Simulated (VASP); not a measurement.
# GeMo: single point with PBE

GeMo:

```
Ge Mo
1.0
     3.17682    0.00000    0.00000
    -1.58841    2.75121    0.00000
     0.00000    0.00000    3.57195
Ge Mo
1 1
Cartesian
  0.0000 0.0000 0.0000
  0.0000 1.8341 1.7860
```

The cell comes from a database or a generator and needn't be the stable form of this composition.

The cell isn't the ideal one: Si replaced by Ge, lengths x 1.020, strained and moved within the space group.

```json
{
 "Program": "VASP 6.6.1",
 "Task": "single point",
 "Functional": "PBE",
 "Potentials or basis": "VASP PAW PBE potentials, release 64 (Ge_d, Mo_sv)",
 "Cutoff": "520 eV",
 "k mesh": "6 × 6 × 6",
 "Occupations": "gaussian, width 0.1 eV",
 "Spin": "no spin polarisation"
}
```

| Quantity | Value |
| --- | --- |
| Pressure | 5.9 GPa |
| Band gap on the k mesh | none (metal or under the smearing width) |

Levels at points of the mesh, in eV from the Fermi level:
```
           k point  band 10  band 11  band 12  band 13  band 14  band 15  band 16  band 17  band 18  band 19
(0.00, 0.00, 0.00)   -11.78    -3.11    -1.33    -1.33     0.38     0.89     0.89     7.41     7.41     8.42
(0.50, 0.00, 0.00)    -8.26    -5.51    -3.06    -2.56     0.36     1.86     2.94     3.63     6.28     7.19
(0.00, 0.00, 0.50)    -9.71    -6.27    -0.62    -0.62    -0.34    -0.34     0.43     6.76     6.76    10.35
(0.50, 0.00, 0.50)    -8.37    -4.22    -3.73    -2.01    -0.14     1.42     2.33     4.62     6.17     7.59
```

It took 29 s on 1 thread of Intel(R) Xeon(R) Platinum 8259CL CPU @ 2.50GHz (Skylake/Cascade Lake), on a shared host, peak memory 0.15 GiB.

Caveat: the k mesh is coarse (spacing up to 0.38 Å⁻¹), so the values aren't converged.
